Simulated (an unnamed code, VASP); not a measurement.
## LiBr: VASP beside the unnamed code

Wanted: the spread between two codes on one cell, functional and k mesh. The cell is taken from a series of runs on this material, whose earlier steps may have relaxed, scaled, displaced or heated it; both programs get it as it stands.

Main program and level: unnamed code; plane waves, with VASP 6.6.1 beside it; LDA.

### 1. The structure

The structure is cubic, space group Fm-3m (No. 225). The conventional cell has a = 5.310 Å, b = 5.310 Å, c = 5.310 Å, α = 90.00°, β = 90.00°, γ = 90.00°. Nearest to Li lie 6 Br at 2.65 Å. Br has 6 Li at 2.65 Å nearest. Farther neighbours and most contacts between anions are not listed.

### 2. VASP: zone-centre phonons, LDA

Second derivatives magnify differences that forces hide, and they need a tight electronic threshold.

Lines of VASP's logs that name or quote its potential files are left out.

INCAR

```
SYSTEM = LiBr
PREC = Accurate
ENCUT = 750
EDIFF = 1E-08
NELM = 120
ISMEAR = 0
SIGMA = 0.01
LREAL = .FALSE.
ALGO = Normal
GGA = PW92
NBANDS = 11
LORBIT = 11
LWAVE = .FALSE.
LCHARG = .FALSE.
ISIF = 2
IBRION = 8
LEPSILON = .TRUE.
LASPH = .TRUE.
GGA_COMPAT = .FALSE.
EFERMI = MIDGAP
KPAR = 2
```

POSCAR

```
LiBr
1.0
    0.0000000000      2.6549767116      2.6549767116
    2.6549767116      0.0000000000      2.6549767116
    2.6549767116      2.6549767116      0.0000000000
Li Br
1 1
Direct
    0.0000000000      0.0000000000      0.0000000000
    0.5000000000      0.5000000000      0.5000000000
```

KPOINTS

```
Automatic mesh
0
Gamma
8 8 8
0 0 0
```

Potentials, in the order of the species: Li_sv and Br (LDA family, release 64).

Run with:

```sh
$ mpirun -np 2 vasp_std
```

Numbers of over 12 decimals in the logs are rounded to 6 here.

The program printed:

```text
[banner, memory and clock lines left out]
running    2 mpi-ranks, on    1 nodes
 distrk:  each k-point on    1 cores,    2 groups
 distr:  one band on    1 cores,    1 groups

 POSCAR found type information on POSCAR LiBr
 POSCAR found :  2 types and       2 ions
|                                                                             |
|               ----> ADVICE to this user running VASP <----                  |
|                                                                             |
|     You enforced a specific xc type in the INCAR file but a different       |
|     [... a line on the potential file left out ...]
|     I HOPE YOU KNOW WHAT YOU ARE DOING!                                     |
|                                                                             |

 LDA part: xc-table for (Slater(with rela. corr.)+PW92), standard interpolation
 POSCAR, INCAR and KPOINTS ok, starting setup
 FFT: planning ... GRIDC
 FFT: planning ... GRID_SOFT
 FFT: planning ... GRID
 WAVECAR not read
 entering main loop
       N       E                     dE             d eps       ncg     rms          rms(c)
DAV:   1     0.484576272777E+02    0.48458E+02   -0.49948E+03   638   0.107E+03
DAV:   2    -0.426708493389E+01   -0.52725E+02   -0.49211E+02   790   0.158E+02
DAV:   3    -0.733588234566E+01   -0.30688E+01   -0.30608E+01   801   0.410E+01
DAV:   4    -0.740517394971E+01   -0.69292E-01   -0.69228E-01   942   0.605E+00
DAV:   5    -0.740561138066E+01   -0.43743E-03   -0.43742E-03   801   0.503E-01    0.212E+00
DAV:   6    -0.737265997920E+01    0.32951E-01   -0.43451E-02   851   0.981E-01    0.131E+00
DAV:   7    -0.736687173054E+01    0.57882E-02   -0.23561E-02   921   0.801E-01    0.413E-01
DAV:   8    -0.736680178499E+01    0.69946E-04   -0.19187E-03   767   0.284E-01    0.485E-02
DAV:   9    -0.736679647972E+01    0.53053E-05   -0.60848E-05   841   0.532E-02    0.164E-02
DAV:  10    -0.736679994939E+01   -0.34697E-05   -0.40300E-06   771   0.147E-02    0.405E-03
DAV:  11    -0.736679994001E+01    0.93785E-08   -0.80237E-07   759   0.588E-03    0.338E-03
DAV:  12    -0.736679990716E+01    0.32849E-07   -0.93256E-08   789   0.199E-03    0.585E-04
DAV:  13    -0.736679990566E+01    0.15051E-08   -0.98026E-09   451   0.631E-04
   1 F= -.73667999E+01 E0= -.73667999E+01  d E =0.000000E+00
 Linear response reoptimize wavefunctions to high precision
DAV:   1    -0.736679990554E+01    0.11789E-09   -0.60978E-10   539   0.191E-04
DAV:   2    -0.736679990553E+01    0.39790E-11   -0.74318E-11   415   0.710E-05
 Linear response G [H, r] |phi>, progress :
  Direction:   1
       N       E                     dE             d eps       ncg     rms
RMM:   1    -0.309373015601E+02   -0.30937E+02    0.44552E+02   934   0.208E+02
RMM:   2    -0.394073920412E+02   -0.84701E+01   -0.15379E+01  1316   0.250E+01
RMM:   3    -0.396636758664E+02   -0.25628E+00   -0.10634E+00  1458   0.633E+00
RMM:   4    -0.396969438810E+02   -0.33268E-01   -0.12893E-01  1520   0.235E+00
RMM:   5    -0.397012238390E+02   -0.42800E-02   -0.12637E-02  1531   0.559E-01
RMM:   6    -0.397016358587E+02   -0.41202E-03   -0.16662E-03  1553   0.184E-01
RMM:   7    -0.397017028786E+02   -0.67020E-04   -0.11222E-03  1558   0.640E-02
RMM:   8    -0.397016931389E+02    0.97397E-05   -0.68446E-04  1543   0.239E-02
RMM:   9    -0.397017140873E+02   -0.20948E-04   -0.13434E-03  1538   0.980E-03
RMM:  10    -0.397016941701E+02    0.19917E-04   -0.55271E-04  1498   0.428E-03
RMM:  11    -0.397016865718E+02    0.75982E-05   -0.43654E-05  1447   0.230E-03
RMM:  12    -0.397017090841E+02   -0.22512E-04   -0.25749E-04  1360   0.138E-03
RMM:  13    -0.397016905661E+02    0.18518E-04   -0.67244E-05  1218   0.981E-04
RMM:  14    -0.397017086247E+02   -0.18059E-04   -0.99213E-05  1153   0.836E-04
RMM:  15    -0.397017074699E+02    0.11548E-05   -0.14316E-04  1106   0.758E-04
RMM:  16    -0.397016958574E+02    0.11613E-04    0.63376E-05  1074   0.732E-04
RMM:  17    -0.397016975614E+02   -0.17040E-05   -0.49025E-05  1015   0.719E-04
RMM:  18    -0.397016996730E+02   -0.21116E-05   -0.23762E-05   957   0.702E-04
 Linear response G [H, r] |phi>, progress :
  Direction:   2
       N       E                     dE             d eps       ncg     rms
RMM:   1    -0.345020952440E+02   -0.34502E+02    0.19412E+02   963   0.163E+02
RMM:   2    -0.422212828550E+02   -0.77192E+01   -0.12331E+01  1300   0.236E+01
RMM:   3    -0.424358213217E+02   -0.21454E+00   -0.83922E-01  1453   0.600E+00
RMM:   4    -0.424668309712E+02   -0.31010E-01   -0.10068E-01  1517   0.219E+00
RMM:   5    -0.424706798196E+02   -0.38488E-02   -0.71903E-03  1540   0.486E-01
RMM:   6    -0.424709867915E+02   -0.30697E-03   -0.11332E-03  1564   0.163E-01
RMM:   7    -0.424710517866E+02   -0.64995E-04    0.12643E-04  1558   0.567E-02
RMM:   8    -0.424710564355E+02   -0.46489E-05   -0.25134E-04  1546   0.212E-02
[...]
RMM:  13    -0.305335446241E+00   -0.11457E-04    0.96377E-05  2839   0.159E-03    0.353E-03
RMM:  14    -0.305340342253E+00   -0.48960E-05    0.28200E-05  2821   0.904E-04    0.293E-04
RMM:  15    -0.305340481001E+00   -0.13875E-06    0.38269E-06  2941   0.345E-04    0.161E-04
RMM:  16    -0.305339697483E+00    0.78352E-06    0.23237E-07  2291   0.156E-04    0.108E-04
[...]
dielectric tensor                  component  2 :     0.688     3.694    -0.149
 Linear response to external field, progress :
  Direction:   3
       N       E                     dE             d eps       ncg     rms          rms(c)
RMM:   1    -0.300182286639E+00   -0.30018E+00   -0.87108E-01  2896   0.317E+00
RMM:   2    -0.316256646937E+00   -0.16074E-01   -0.35202E-02  2733   0.892E-01    0.123E+00
RMM:   3    -0.290296480545E+00    0.25960E-01   -0.33052E-02  2668   0.873E-01    0.623E-01
RMM:   4    -0.297908256522E+00   -0.76118E-02   -0.22181E-02  2692   0.700E-01    0.132E-01
RMM:   5    -0.304761126118E+00   -0.68529E-02   -0.29529E-03  2826   0.268E-01    0.205E-02
RMM:   6    -0.305068628790E+00   -0.30750E-03   -0.14130E-03  3037   0.120E-01    0.841E-03
RMM:   7    -0.305344610028E+00   -0.27598E-03   -0.15236E-03  2967   0.670E-02    0.385E-03
RMM:   8    -0.305331713773E+00    0.12896E-04    0.21944E-04  3084   0.392E-02    0.204E-03
RMM:   9    -0.305334616139E+00   -0.29024E-05    0.67283E-04  3133   0.228E-02    0.243E-03
RMM:  10    -0.305319489583E+00    0.15127E-04    0.80694E-04  3140   0.125E-02    0.331E-03
RMM:  11    -0.305327630581E+00   -0.81410E-05    0.56009E-04  3095   0.657E-03    0.438E-03
RMM:  12    -0.305320006694E+00    0.76239E-05    0.29540E-04  2924   0.332E-03    0.761E-03
RMM:  13    -0.305345362509E+00   -0.25356E-04    0.12689E-04  2729   0.235E-03    0.699E-04
RMM:  14    -0.305338571206E+00    0.67913E-05    0.42301E-05  2844   0.819E-04    0.495E-04
RMM:  15    -0.305341719960E+00   -0.31488E-05    0.73151E-06  2826   0.349E-04    0.369E-04
RMM:  16    -0.305341303212E+00    0.41675E-06   -0.39627E-07  2311   0.164E-04    0.411E-04
RMM:  17    -0.305339927209E+00    0.13760E-05   -0.14186E-06  2251   0.125E-04    0.828E-05
RMM:  18    -0.305339919075E+00    0.81342E-08   -0.12116E-06  1508   0.735E-05    0.123E-04
RMM:  19    -0.305340144002E+00   -0.22493E-06   -0.75030E-07  1272   0.532E-05    0.186E-05
RMM:  20    -0.305340187182E+00   -0.43180E-07   -0.45030E-07  1204   0.468E-05    0.116E-05
RMM:  21    -0.305340240628E+00   -0.53446E-07   -0.30835E-07  1145   0.431E-05    0.625E-06
 change of polarisation eV/A/(eV/A) component  3 :     0.012     0.086     0.557
 dielectric tensor                  component  3 :     0.060     0.413     3.694
 Linear response DOF=           2
 Linear response progress:
  Degree of freedom:   1/  2
       N       E                     dE             d eps       ncg     rms          rms(c)
RMM:   1    -0.161853468881E+00   -0.16185E+00    0.21087E+00  1736   0.178E+01
RMM:   2    -0.166290526584E+00   -0.44371E-02   -0.17163E-02  2341   0.987E-01    0.103E-01
RMM:   3    -0.166388237723E+00   -0.97711E-04   -0.32580E-03  2763   0.374E-01    0.548E-02
RMM:   4    -0.166281165638E+00    0.10707E-03   -0.66005E-04  2835   0.180E-01    0.540E-03
RMM:   5    -0.166300171307E+00   -0.19006E-04   -0.66576E-05  2920   0.389E-02    0.205E-03
RMM:   6    -0.166342604412E+00   -0.42433E-04   -0.28165E-05  2862   0.180E-02    0.475E-04
RMM:   7    -0.166352713204E+00   -0.10109E-04   -0.15986E-05  3002   0.106E-02    0.285E-04
RMM:   8    -0.166361454369E+00   -0.87412E-05   -0.16097E-05  2933   0.721E-03    0.114E-04
RMM:   9    -0.166361526330E+00   -0.71962E-07   -0.10467E-05  3031   0.525E-03    0.178E-04
RMM:  10    -0.166360513138E+00    0.10132E-05   -0.68390E-06  2988   0.408E-03    0.429E-04
RMM:  11    -0.166361728030E+00   -0.12149E-05   -0.43859E-06  2654   0.335E-03    0.231E-04
RMM:  12    -0.166362369956E+00   -0.64193E-06   -0.28241E-06  2954   0.281E-03    0.203E-04
RMM:  13    -0.166362128744E+00    0.24121E-06   -0.17510E-06  2938   0.242E-03    0.251E-04
RMM:  14    -0.166362865371E+00   -0.73663E-06   -0.99732E-07  2691   0.214E-03    0.163E-04
[...]
RMM:  20    -0.166364633694E+00   -0.18235E-07    0.77130E-07  2479   0.110E-03    0.199E-04
RMM:  21    -0.166364643774E+00   -0.10080E-07    0.80724E-07  2025   0.994E-04    0.225E-04
RMM:  22    -0.166364658382E+00   -0.14608E-07    0.80094E-07  1953   0.903E-04    0.250E-04
RMM:  23    -0.166364660598E+00   -0.22156E-08    0.76370E-07  1900   0.824E-04    0.271E-04
RMM:  24    -0.166364662985E+00   -0.23869E-08    0.70555E-07  1902   0.754E-04    0.292E-04
RMM:  25    -0.166364660795E+00    0.21898E-08    0.63513E-07  1993   0.692E-04    0.310E-04
RMM:  26    -0.166364658737E+00    0.20583E-08    0.55889E-07  1986   0.638E-04    0.328E-04
RMM:  27    -0.166364657242E+00    0.14950E-08    0.48158E-07  1889   0.590E-04    0.345E-04
 first order change of Fermi-energy  -0.25405E-04
 force on displaced ion       1 direction 1 :  -0.886   0.000   0.000
 Born effective charge ion    1 direction 1 :   1.212   0.000   0.000
 Linear response progress:
  Degree of freedom:   2/  2
       N       E                     dE             d eps       ncg     rms          rms(c)
RMM:   1    -0.133673453579E+00   -0.13367E+00    0.65336E-02  2934   0.191E+00
RMM:   2    -0.134381946221E+00   -0.70849E-03   -0.16558E-03  2545   0.249E-01    0.573E-02
RMM:   3    -0.134890291255E+00   -0.50835E-03   -0.31506E-04  2676   0.859E-02    0.301E-02
RMM:   4    -0.135431700478E+00   -0.54141E-03   -0.86263E-05  2728   0.478E-02    0.826E-03
RMM:   5    -0.135480592845E+00   -0.48892E-04   -0.11847E-05  2879   0.174E-02    0.483E-03
RMM:   6    -0.135461968331E+00    0.18625E-04   -0.16570E-06  2887   0.587E-03    0.108E-03
RMM:   7    -0.135469106279E+00   -0.71379E-05   -0.12794E-06  2982   0.232E-03    0.263E-04
RMM:   8    -0.135468288152E+00    0.81813E-06    0.80892E-06  3038   0.923E-04    0.420E-05
RMM:   9    -0.135467881055E+00    0.40710E-06    0.93977E-06  3121   0.395E-04    0.215E-05
RMM:  10    -0.135467295677E+00    0.58538E-06    0.21233E-06  2990   0.189E-04    0.299E-05
RMM:  11    -0.135467507358E+00   -0.21168E-06    0.91752E-07  3023   0.982E-05    0.358E-06
RMM:  12    -0.135467501497E+00    0.58609E-08    0.62879E-07  3163   0.597E-05    0.293E-06
RMM:  13    -0.135467489826E+00    0.11671E-07    0.26801E-07  2996   0.444E-05    0.191E-06
RMM:  14    -0.135467492469E+00   -0.26437E-08    0.11397E-07  2664   0.375E-05    0.104E-06
RMM:  15    -0.135467491289E+00    0.11805E-08    0.47905E-08  2352   0.348E-05    0.584E-07
 first order change of Fermi-energy   0.99841E-03
 force on displaced ion       2 direction 1 :  -0.914   0.000   0.000
 Born effective charge ion    2 direction 1 :  -1.214   0.000   0.000
 Born effective charges drift removed
 Linear response finished
```

From OUTCAR (step 2):

```text
ion  position               nearest neighbor table
   1  0.000  0.000  0.000-   2 2.65   2 2.65   2 2.65   2 2.65   2 2.65   2 2.65
   2  0.500  0.500  0.500-   1 2.65   1 2.65   1 2.65   1 2.65   1 2.65   1 2.65

  LATTYP: Found a face centered cubic cell.
 ALAT       =     5.3099534232

 Subroutine GETGRP returns: Found 48 space group operations
 (whereof 48 operations were pure point group operations)

The static configuration has the point symmetry O_h .

 Found     29 irreducible k-points:

   k-points           NKPTS =     29   k-points in BZ     NKDIM =     29   number of bands    NBANDS=     11

   dimension x,y,z NGX =    36 NGY =   36 NGZ =   36
   dimension x,y,z NGXF=    72 NGYF=   72 NGZF=   72

   ENCUT  =  750.0 eV  55.12 Ry    7.42 a.u.   8.38  8.38  8.38*2*pi/ulx,y,z

   NELECT =      10.0000    total number of electrons

 k-points in reciprocal lattice and weights: Automatic mesh
   0.00000000  0.00000000  0.00000000       0.002
   0.12500000  0.00000000  0.00000000       0.016
   0.25000000  0.00000000  0.00000000       0.016
   0.37500000  0.00000000  0.00000000       0.016
   0.50000000  0.00000000  0.00000000       0.008
   0.12500000  0.12500000  0.00000000       0.012
   0.25000000  0.12500000  0.00000000       0.047
   0.37500000  0.12500000  0.00000000       0.047
   0.50000000  0.12500000  0.00000000       0.047
[...]
-0.37500000  0.50000000  0.12500000       0.023
  -0.25000000  0.50000000  0.25000000       0.012

 average (electrostatic) potential at core
       1 -64.9793       2 -68.7298

  Total       -0.0053617     -0.0053617     -0.0053617      0.0000000      0.0000000     -0.0000000
  in kB       -0.2295103     -0.2295103     -0.2295103      0.0000000      0.0000000     -0.0000000
  external PRESSURE =      -0.2295103 kB  Pullay stress =       0.0000000 kB

  energy-cutoff  :      750.00
  volume of cell :       37.43
      direct lattice vectors                 reciprocal lattice vectors
     0.000000000  2.654976712  2.654976712    -0.188325569  0.188325569  0.188325569
     2.654976712  0.000000000  2.654976712     0.188325569 -0.188325569  0.188325569
     2.654976712  2.654976712  0.000000000     0.188325569  0.188325569 -0.188325569

 POSITION                                       TOTAL-FORCE (eV/Angst)
 -----------------------------------------------------------------------------------
      0.00000      0.00000      0.00000         0.000000     -0.000000     -0.000000
      2.65498      2.65498      2.65498         0.000000      0.000000      0.000000
 -----------------------------------------------------------------------------------
    total drift:                                0.000000      0.000000      0.000000

 MACROSCOPIC STATIC DIELECTRIC TENSOR (including local field effects in DFT)
 ------------------------------------------------------
           3.693745    -0.000000     0.000000
          -0.000000     3.693745     0.000000
          -0.000000    -0.000000     3.693745
 ------------------------------------------------------

 PIEZOELECTRIC TENSOR (including local field effects)  for field in x, y, z        (C/m^2)
          XX          YY          ZZ          XY          YZ          ZX
  --------------------------------------------------------------------------------
  x     0.00000     0.00000     0.00000     0.00000     0.00000     0.00000
  y     0.00000     0.00000     0.00000     0.00000     0.00000     0.00000
  z     0.00000     0.00000     0.00000     0.00000     0.00000     0.00000

 BORN EFFECTIVE CHARGES (including local field effects) (in |e|, cummulative output)
 ---------------------------------------------------------------------------------
 ion    1
    1     1.21288     0.00000     0.00000
    2     0.00000     1.21288     0.00000
    3     0.00000     0.00000     1.21288
 ion    2
    1    -1.21288     0.00000     0.00000
    2     0.00000    -1.21288     0.00000
    3     0.00000     0.00000    -1.21288

 Eigenvectors and eigenvalues of the dynamical matrix
 ----------------------------------------------------

   1 f  =    5.803353 THz    36.463543 2PiTHz  193.579024 cm-1    24.000729 meV
             X         Y         Z           dx          dy          dz
      0.000000  0.000000  0.000000    -0.951813   -0.105046    0.000000
      2.654977  2.654977  2.654977     0.286389    0.031607    0.000000

   2 f  =    5.803353 THz    36.463543 2PiTHz  193.579024 cm-1    24.000729 meV
             X         Y         Z           dx          dy          dz
      0.000000  0.000000  0.000000    -0.029389    0.266293   -0.919351
      2.654977  2.654977  2.654977     0.008843   -0.080124    0.276622

   3 f  =    5.803353 THz    36.463543 2PiTHz  193.579024 cm-1    24.000729 meV
             X         Y         Z           dx          dy          dz
      0.000000  0.000000  0.000000    -0.100851    0.913803    0.267910
      2.654977  2.654977  2.654977     0.030345   -0.274953   -0.080611

   4 f/i=    0.025019 THz     0.157197 2PiTHz    0.834535 cm-1     0.103469 meV
             X         Y         Z           dx          dy          dz
      0.000000  0.000000  0.000000    -0.011908   -0.286875   -0.024062
      2.654977  2.654977  2.654977    -0.039576   -0.953426   -0.079969

   5 f/i=    0.025019 THz     0.157197 2PiTHz    0.834535 cm-1     0.103469 meV
             X         Y         Z           dx          dy          dz
      0.000000  0.000000  0.000000    -0.287880    0.011950    0.000000
      2.654977  2.654977  2.654977    -0.956768    0.039714    0.000000

   6 f/i=    0.025019 THz     0.157197 2PiTHz    0.834535 cm-1     0.103469 meV
             X         Y         Z           dx          dy          dz
      0.000000  0.000000  0.000000    -0.000998   -0.024041    0.287122
      2.654977  2.654977  2.654977    -0.003317   -0.079900    0.954247

 MACROSCOPIC STATIC DIELECTRIC TENSOR IONIC CONTRIBUTION
 ------------------------------------------------------
           7.902432    -0.000000     0.000000
          -0.000000     7.902432     0.000000
           0.000000     0.000000     7.902432
 ------------------------------------------------------

 ELASTIC MODULI CONTR FROM IONIC RELAXATION (kBar)
 Direction    XX          YY          ZZ          XY          YZ          ZX
 --------------------------------------------------------------------------------
 XX           0.0000      0.0000      0.0000      0.0000      0.0000      0.0000
 YY           0.0000      0.0000      0.0000      0.0000      0.0000      0.0000
 ZZ           0.0000      0.0000      0.0000      0.0000      0.0000      0.0000
 XY           0.0000      0.0000      0.0000      0.0000      0.0000      0.0000
 YZ           0.0000      0.0000      0.0000      0.0000      0.0000      0.0000
 ZX           0.0000      0.0000      0.0000      0.0000      0.0000      0.0000
 --------------------------------------------------------------------------------

 PIEZOELECTRIC TENSOR IONIC CONTR  for field in x, y, z        (C/m^2)
          XX          YY          ZZ          XY          YZ          ZX
  --------------------------------------------------------------------------------
  x     0.00000     0.00000     0.00000     0.00000     0.00000     0.00000
  y     0.00000     0.00000     0.00000     0.00000     0.00000     0.00000
  z     0.00000     0.00000     0.00000     0.00000     0.00000     0.00000
```

[end of part 1 of 2]

[Lines on the potential files, build, host, timing and source positions are cut from VASP's logs without a mark.]

[Logs are printed without paths, hosts, clocks, repeated set-up lines and the standing remarks that a program may print on its own settings, such as how far it seeks lower states.]

[Hosts, paths, dates, database ids (printed as entryN), source tags and the programs' standing remarks are cut or masked in the printed files.]

[VASP runs that did not converge can be left out without a line of their own.]
